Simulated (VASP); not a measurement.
Set up this calculation in VASP 6.6.1, as the native input.

```yaml
Task: single point
Functional: RPBE
Dispersion: D3(BJ)
Potentials_or_basis: VASP PAW PBE potentials, release 64 (W_sv)
Cutoff: 520 eV
k_mesh: 12 × 12 × 12
Occupations: fermi-dirac, width 0.05 eV
Spin: no spin polarisation
Dipole_correction: no
Further_INCAR_settings: ALGO = Normal; EDIFF = 1e-06; NBANDS = 13
```

The structure of W lies in POSCAR:

```
W
1.0
   -1.5204748567      1.5204748567      1.5204748567
    1.5204748567     -1.5204748567      1.5204748567
    1.5204748567      1.5204748567     -1.5204748567
W
1
Direct
    0.0000000000      0.0000000000      0.0000000000
```

One way to write it, as run:

INCAR

```
ALGO     = Normal         # electronic algorithm
EDIFF    = 1E-6           # SCF threshold, eV
ENCUT    = 520            # plane-wave cutoff, eV
GGA      = RP             # functional
ISIF     = 2              # what is computed and relaxed
ISMEAR   = -1             # smearing method
IVDW     = 12             # dispersion correction
LASPH    = T              # aspherical terms in the spheres
LCHARG   = F              # write CHGCAR
LREAL    = F              # projectors in reciprocal space
LWAVE    = F              # write WAVECAR
NBANDS   = 13             # bands
NELM     = 80             # most SCF steps
PREC     = Accurate       # precision mode
SIGMA    = 0.05           # smearing width, eV
```

KPOINTS

```
k-points
0
Gamma
  12 12 12
```

Potentials or basis: VASP PAW PBE potentials, release 64 (W_sv).

Run with:

```sh
$ cat potpaw_PBE.64/W_sv/POTCAR > POTCAR
$ mpirun -np 1 vasp_std > vasp.out
```

It gave:

```json
{
 "Pressure": "1.4 GPa",
 "Band gap on the k mesh": "none (metal or under the smearing width)",
 "Dispersion energy per atom": "-5.402 eV"
}
```

Caveat: the PAW data sets were made with another functional, which shifts forces and pressure a little; pairwise dispersion overbinds metals, which lowers pressure and volume.

Run time: 4.5 s on 1 thread of Intel(R) Xeon(R) 6975P-C (Granite Rapids), on a shared host, peak memory 0.14 GiB.
